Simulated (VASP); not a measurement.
**VASP inputs for RbSrCl3 (strained database structure)**

INCAR

```
LCHARG = .FALSE.
LASPH = .TRUE.
LWAVE = .FALSE.
PREC = Accurate
ISIF = 2
SIGMA = 0.02
EDIFF = 1E-7
GGA = PE
NELM = 120
IBRION = -1
NBANDS = 28
LREAL = .FALSE.
NSW = 0
ISMEAR = -1
ENCUT = 520
```

KPOINTS

```
KPOINTS created by Atomic Simulation Environment
0
Gamma
4 4 4
0 0 0
```

KPOINTS_OPT

```
special points
4
Reciprocal
0.0000000000 0.0000000000 0.0000000000 1
0.0000000000 0.5000000000 0.0000000000 1
0.5000000000 0.5000000000 0.0000000000 1
0.5000000000 0.5000000000 0.5000000000 1
```

POSCAR

```
Rb Sr Cl
 1.0000000000000000
     5.6456326871000000    0.1129126537000000    0.0000000000000000
     0.1129126537000000    5.6456326871000000    0.0000000000000000
     0.0000000000000000    0.0000000000000000    5.6456326871000000
 Rb  Sr  Cl
   1   1   3
Cartesian
  2.8792726704000002  2.8792726704000007  2.8228163435500000
  0.0000000000000000  0.0000000000000000  0.0000000000000000
  2.8228163435500004  0.0564563268500000  0.0000000000000000
  0.0564563268500000  2.8228163435500004  0.0000000000000000
  0.0000000000000000  0.0000000000000000  2.8228163435500000
```

VASP ran with the recommended PBE PAW datasets (40 valence electrons in the cell).

**Question.** Predict the results.

**Answer.** gap between bands v and c 4.66 eV; least direct gap 4.83 eV; pressure 0.6 GPa.

Band v is the last that the valence electrons fill when counted band by band, and c is the next. Levels in eV from the top of v:

```tsv
point	v−1	v	c	c+1
Γ	-0.22	-0.16	4.66	6.01
X	-0.29	-0.29	6.28	6.30
M	-0.61	-0.01	7.09	7.22
R	-0.01	0.00	6.43	7.15
```

Time and hardware: the PBE single point behind this (5 atoms in its input) needed 2.1 min of wall time on one MPI rank of Intel Xeon Platinum 8488C. The command was `mpirun -np 1 vasp_std`. The host was shared, so the time is rough.
